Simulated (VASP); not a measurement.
ZnF₂ (rutile): the lattice constant c from VASP (plane waves, PAW) at several levels of theory. Static lattice.  The measured value holds thermal and zero-point effects that the static calculation lacks.

```json
[
 {"level": "LDA", "lattice constant c (Å)": "3.098", "error against measurement": "-1.1 %"},
 {"level": "PBE", "lattice constant c (Å)": "3.191", "error against measurement": "+1.8 %"},
 {"level": "PBEsol", "lattice constant c (Å)": "3.144", "error against measurement": "+0.3 %"},
 {"level": "SCAN", "lattice constant c (Å)": "3.130", "error against measurement": "-0.1 %"},
 {"level": "r2SCAN", "lattice constant c (Å)": "3.137", "error against measurement": "+0.1 %"}
]
```

Measured: 3.134 Å (as given by Dominik Kurzydłowski et al., Inorganic Chemistry (2020), arXiv:1912.01850).

The cell of the LDA run:

Space group P4₂/mnm (No. 136); a = 4.643 Å, b = 4.643 Å, c = 3.098 Å, α = 90.00°, β = 90.00°, γ = 90.00°

| atom | site | symmetry | x | y | z |
|---|---|---|---|---|---|
| Zn | 2a | m.mm | 0.0000 | 0.0000 | 0.0000 |
| F | 4f | m.2m | 0.3032 | 0.3032 | 0.0000 |

Only levels that ran to the end are used. Left out are those held back, those with too coarse a band path, GW runs whose mesh misses a band edge, hybrids' fits of cells that aren't cubic and levels without matching references; a question may draw on a part of the rest.

The compound is ZnF2 in the rutile structure.
